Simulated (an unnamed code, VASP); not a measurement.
## Cross-check of InSe between VASP and the unnamed code

One calculation is typed for both programs; each brings its own data sets and cutoff. How far apart do they land? The cell is taken from a series of VASP runs on this material, whose earlier steps may have relaxed, scaled or displaced it; both programs get it as it stands.

Main program and level: unnamed code; plane waves, with VASP 6.6.1 beside it; relaxation of cell and atoms at PBEsol and relaxation of cell and atoms at LDA.

## 1. The structure

It takes space group R3m (No. 160, trigonal). Conventional cell: a = 4.040 Å, b = 4.040 Å, c = 25.197 Å, α = 90.00°, β = 90.00°, γ = 120.00°. In has 3 Se at 2.66 Å and 1 In at 2.83 Å nearest. Nearest to Se lie 3 In at 2.66 Å. Nearest to Se lie 3 In at 2.66 Å. Farther neighbours and most contacts between anions are not listed.

## 2. VASP: relaxation of cell and atoms, PBEsol

The relaxed volume is the usual yardstick between codes: its relative difference is about their pressure difference at one cell divided by the bulk modulus.

Lines of VASP's logs that name or quote its potential files are left out.

The input, INCAR:

```
SYSTEM = InSe
PREC = Accurate
ENCUT = 450
EDIFF = 1E-06
NELM = 100
ISMEAR = 0
SIGMA = 0.03
LREAL = .FALSE.
ALGO = Normal
GGA = PS
NBANDS = 25
LORBIT = 11
LWAVE = .FALSE.
LCHARG = .FALSE.
KPAR = 8
IBRION = 2
NSW = 50
ISIF = 3
EDIFFG = -0.006
```

The input, POSCAR:

```
InSe
1.0
    2.0198032681      1.1661339606      8.3990152565
   -2.0198032681      1.1661339606      8.3990152565
    0.0000000000     -2.3322679211      8.3990152565
In Se
2 2
Direct
    0.8878000000      0.8878000000      0.8878000000
    0.0000000000      0.0000000000      0.0000000000
    0.1700000000      0.1700000000      0.1700000000
    0.3845000000      0.3845000000      0.3845000000
```

The input, KPOINTS:

```
Automatic mesh
0
Gamma
6 6 6
0 0 0
```

The projector-augmented-wave data sets are In_d and Se (PBE family, release 64).

Run with:

```sh
mpirun -np 8 vasp_std
```

Numbers of over 12 decimals in the logs are rounded to 6 here.

Log:

```text
[banner, memory and clock lines left out]
running    8 mpi-ranks, on    1 nodes
 distrk:  each k-point on    1 cores,    8 groups
 distr:  one band on    1 cores,    1 groups

 POSCAR found type information on POSCAR InSe
 POSCAR found :  2 types and       4 ions
|                                                                             |
|           W    W    AA    RRRRR   N    N  II  N    N   GGGG   !!!           |
|           W    W   A  A   R    R  NN   N  II  NN   N  G    G  !!!           |
|           W    W  A    A  R    R  N N  N  II  N N  N  G       !!!           |
|           W WW W  AAAAAA  RRRRR   N  N N  II  N  N N  G  GGG   !            |
|           WW  WW  A    A  R   R   N   NN  II  N   NN  G    G                |
|           W    W  A    A  R    R  N    N  II  N    N   GGGG   !!!           |
|                                                                             |
|     For optimal performance we recommend to set                             |
|       NCORE = 2 up to number-of-cores-per-socket                            |
|     NCORE specifies how many cores store one orbital (NPAR=cpu/NCORE).      |
|     This setting can greatly improve the performance of VASP for DFT.       |
|     The default, NCORE=1 might be grossly inefficient on modern             |
|     multi-core architectures or massively parallel machines. Do your        |
|     Unfortunately you need to use the default for GW and RPA                |
|     calculations (for HF NCORE is supported but not extensively tested      |
|     yet).                                                                   |
|                                                                             |

|                                                                             |
|               ----> ADVICE to this user running VASP <----                  |
|                                                                             |
|     You enforced a specific xc type in the INCAR file but a different       |
|     [... a line on the potential file left out ...]
|     I HOPE YOU KNOW WHAT YOU ARE DOING!                                     |
|                                                                             |

 LDA part: xc-table for (Slater+PW92), standard interpolation
 POSCAR, INCAR and KPOINTS ok, starting setup
 FFT: planning ... GRIDC
 FFT: planning ... GRID_SOFT
 FFT: planning ... GRID
 WAVECAR not read
 entering main loop
       N       E                     dE             d eps       ncg     rms          rms(c)
DAV:   1     0.314189012300E+03    0.31419E+03   -0.16084E+04  1600   0.152E+03
DAV:   2     0.197153450737E+02   -0.29447E+03   -0.28803E+03  1603   0.373E+02
DAV:   3    -0.146608249198E+02   -0.34376E+02   -0.33964E+02  2126   0.144E+02
DAV:   4    -0.159811140138E+02   -0.13203E+01   -0.13179E+01  1782   0.307E+01
DAV:   5    -0.160446959127E+02   -0.63582E-01   -0.63575E-01  2647   0.616E+00    0.620E+00
DAV:   6    -0.156067758062E+02    0.43792E+00   -0.98322E-01  2175   0.169E+01    0.376E+00
DAV:   7    -0.155796997347E+02    0.27076E-01   -0.32498E-01  2156   0.436E+00    0.114E+00
DAV:   8    -0.155759924557E+02    0.37073E-02   -0.27174E-02  2387   0.184E+00    0.519E-01
DAV:   9    -0.155760518008E+02   -0.59345E-04   -0.47248E-03  1999   0.525E-01    0.144E-01
DAV:  10    -0.155760626357E+02   -0.10835E-04   -0.31346E-04  2215   0.140E-01    0.663E-02
DAV:  11    -0.155761231555E+02   -0.60520E-04   -0.12104E-04  1955   0.111E-01    0.191E-02
DAV:  12    -0.155761193798E+02    0.37758E-05   -0.15654E-05  2484   0.521E-02    0.124E-02
DAV:  13    -0.155761213959E+02   -0.20161E-05   -0.36824E-06  1453   0.127E-02    0.664E-03
DAV:  14    -0.155761219170E+02   -0.52109E-06   -0.15667E-06  1374   0.171E-02
   1 F= -.15576122E+02 E0= -.15576122E+02  d E =-.155761E+02
[... from here on, the cycles between the ionic steps are left out ...]
   5 F= -.15587768E+02 E0= -.15587768E+02  d E =-.877948E-03
   6 F= -.15587871E+02 E0= -.15587871E+02  d E =-.103005E-03
   7 F= -.15588147E+02 E0= -.15588147E+02  d E =-.378827E-03
   8 F= -.15588555E+02 E0= -.15588555E+02  d E =-.786701E-03
   9 F= -.15588835E+02 E0= -.15588835E+02  d E =-.106680E-02
  10 F= -.15588887E+02 E0= -.15588887E+02  d E =-.516200E-04
  11 F= -.15589017E+02 E0= -.15589017E+02  d E =-.182249E-03
  12 F= -.15589172E+02 E0= -.15589172E+02  d E =-.336799E-03
  13 F= -.15589052E+02 E0= -.15589052E+02  d E =-.216636E-03
  14 F= -.15589196E+02 E0= -.15589196E+02  d E =-.361327E-03
  15 F= -.15589211E+02 E0= -.15589211E+02  d E =-.147604E-04
 ZBRENT: can't locate minimum, use default step
 trial-energy change:   -0.000015  1 .order   -0.000015   -0.000017   -0.000013
 step:   0.9475(harm=  0.9581)  dis= 0.00108  next Energy=   -15.589231 (dE=-0.344E-04)
 bond charge predicted
       N       E                     dE             d eps       ncg     rms          rms(c)
DAV:   1    -0.155892612625E+02   -0.50140E-04   -0.80632E-03  1955   0.516E-01    0.417E-02
DAV:   2    -0.155892441784E+02    0.17084E-04   -0.19978E-04  2235   0.141E-01    0.201E-02
DAV:   3    -0.155892332724E+02    0.10906E-04   -0.21223E-05  2178   0.443E-02    0.106E-02
DAV:   4    -0.155892314137E+02    0.18587E-05   -0.44337E-06  1805   0.212E-02    0.434E-03
DAV:   5    -0.155892314780E+02   -0.64291E-07   -0.56109E-07   828   0.811E-03
  16 F= -.15589231E+02 E0= -.15589231E+02  d E =-.351949E-04
 curvature:  -0.54 expect dE=-0.856E-06 dE for cont linesearch -0.589E-07
 trial: gam=-0.02291 g(F)=  0.610E-06 g(S)=  0.983E-06 ort = 0.297E-05 (trialstep = 0.379E+00)
 search vector abs. value=  0.150E-05
 reached required accuracy - stopping structural energy minimisation
```

Parts of OUTCAR (step 2):

```text
ion  position               nearest neighbor table
   1  0.888  0.888  0.888-   3 2.66   3 2.66   3 2.66   2 2.83
   2  0.000  0.000  0.000-   4 2.66   4 2.66   4 2.66   1 2.83
   3  0.170  0.170  0.170-   1 2.66   1 2.66   1 2.66
   4  0.385  0.385  0.385-   2 2.66   2 2.66   2 2.66

  LATTYP: Found a trigonal (rhomboedric) cell.
 ALAT       =     8.7168188541
 COS(alpha) =     0.8926178500

 Subroutine GETGRP returns: Found  6 space group operations
 (whereof  6 operations were pure point group operations)

The static configuration has the point symmetry C_3v.

 Found     32 irreducible k-points:

   k-points           NKPTS =     32   k-points in BZ     NKDIM =     32   number of bands    NBANDS=     25

   dimension x,y,z NGX =    60 NGY =   60 NGZ =   60
   dimension x,y,z NGXF=   120 NGYF=  120 NGZF=  120

   ENCUT  =  450.0 eV  33.07 Ry    5.75 a.u.  15.08 15.08 15.08*2*pi/ulx,y,z

   NELECT =      38.0000    total number of electrons

 k-points in reciprocal lattice and weights: Automatic mesh
   0.00000000  0.00000000  0.00000000       0.005
   0.16666667  0.00000000  0.00000000       0.028
   0.33333333  0.00000000  0.00000000       0.028
   0.50000000  0.00000000  0.00000000       0.014
   0.16666667  0.16666667  0.00000000       0.028
   0.33333333  0.16666667  0.00000000       0.056
   0.50000000  0.16666667  0.00000000       0.056
  -0.33333333  0.16666667 -0.00000000       0.056
  -0.16666667  0.16666667  0.00000000       0.028
[...]
-0.33333333  0.50000000  0.33333333       0.028
   0.50000000  0.50000000  0.50000000       0.005

 average (electrostatic) potential at core
       1 -97.0623       2 -97.0626       3 -54.0787       4 -54.0786

 E-fermi :   4.1200

 k-point     1 :       0.0000    0.0000    0.0000
  band No.  band energies     occupation
    ...
     15       2.3804      2.00000
     16       2.6394      2.00000
     17       2.6394      2.00000
     18       2.7254      2.00000
     19       2.7254      2.00000
     20       5.5447      0.00000
     21       5.9164      0.00000
     22       8.2144      0.00000
     23       8.2144      0.00000
     24       9.1461      0.00000
    ...

 k-point     2 :       0.1667    0.0000    0.0000
  band No.  band energies     occupation
    ...
     15       1.2011      2.00000
     16       2.1015      2.00000
     17       2.3183      2.00000
     18       2.4453      2.00000
     19       2.8618      2.00000
     20       6.0089      0.00000
     21       6.5611      0.00000
     22       7.5468      0.00000
     23       8.4337      0.00000
     24       8.4466      0.00000
    ...

 k-point     3 :       0.3333    0.0000    0.0000
  band No.  band energies     occupation
    ...
     15       0.0965      2.00000
     16       1.8190      2.00000
     17       1.8299      2.00000
     18       1.9324      2.00000
     19       2.7046      2.00000
     20       5.3572      0.00000
     21       5.9193      0.00000
     22       7.6440      0.00000
     23       8.0773      0.00000
     24       8.6216      0.00000
    ...

  Total        0.0049096      0.0049096     -0.0057725      0.0000000     -0.0000000      0.0000000
  in kB        0.0669871      0.0669871     -0.0787597      0.0000000     -0.0000000      0.0000000
  external PRESSURE =       0.0184048 kB  Pullay stress =       0.0000000 kB

  energy-cutoff  :      450.00
  volume of cell :      117.43
      direct lattice vectors                 reciprocal lattice vectors
     2.006354024  1.158369036  8.421014075     0.249208262  0.143880457  0.039583515
    -2.006354024  1.158369036  8.421014075    -0.249208262  0.143880457  0.039583515
    -0.000000000 -2.316738072  8.421014075     0.000000000 -0.287760915  0.039583515

 POSITION                                       TOTAL-FORCE (eV/Angst)
 -----------------------------------------------------------------------------------
     -0.00000      0.00000     22.45728         0.000000     -0.000000     -0.000885
     -0.00000      0.00000     25.23443        -0.000000      0.000000      0.002262
     -0.00000      0.00000      4.33770        -0.000000      0.000000      0.001015
     -0.00000      0.00000      9.67051         0.000000     -0.000000     -0.002392
 -----------------------------------------------------------------------------------
    total drift:                                0.000000      0.000000      0.000376

  FREE ENERGIE OF THE ION-ELECTRON SYSTEM (eV)
  ---------------------------------------------------
  free  energy   TOTEN  =       -15.5892314780 eV

  energy  without entropy=      -15.5892314780  energy(sigma->0) =      -15.58923148

 reached required accuracy - stopping structural energy minimisation

 total charge
# of ion       s       p       d       tot
------------------------------------------
    1        0.859   0.674   9.885  11.417
    2        0.858   0.673   9.885  11.416
    3        1.474   2.323   0.023   3.820
    4        1.475   2.322   0.023   3.820
--------------------------------------------------
tot          4.666   5.993  19.815  30.474

[... 3 further parts left out ...]
```

CONTCAR:

```
InSe
   1.00000000000000
     2.0063540242348994    1.1583690360335679    8.4210140749623310
    -2.0063540242348994    1.1583690360335679    8.4210140749623310
    -0.0000000000000000   -2.3167380719675505    8.4210140749622990
  In              Se
     2     2
Direct
     0.8889380080118613    0.8889380080118613    0.8889380080118612
     0.9988675426889742    0.9988675426889742    0.9988675426889742
     0.1717015052964130    0.1717015052964130    0.1717015052964131
     0.3827929440027543    0.3827929440027543    0.3827929440027543
```

[end of part 1 of 2]

[Lines on the potential files, build, host, timing and source positions are cut from VASP's logs without a mark.]

[Logs are printed without paths, hosts, clocks, repeated set-up lines and the standing remarks that a program may print on its own settings, such as how far it seeks lower states.]

[Hosts, paths, dates, database ids (printed as entryN), source tags and the programs' standing remarks are cut or masked in the printed files.]
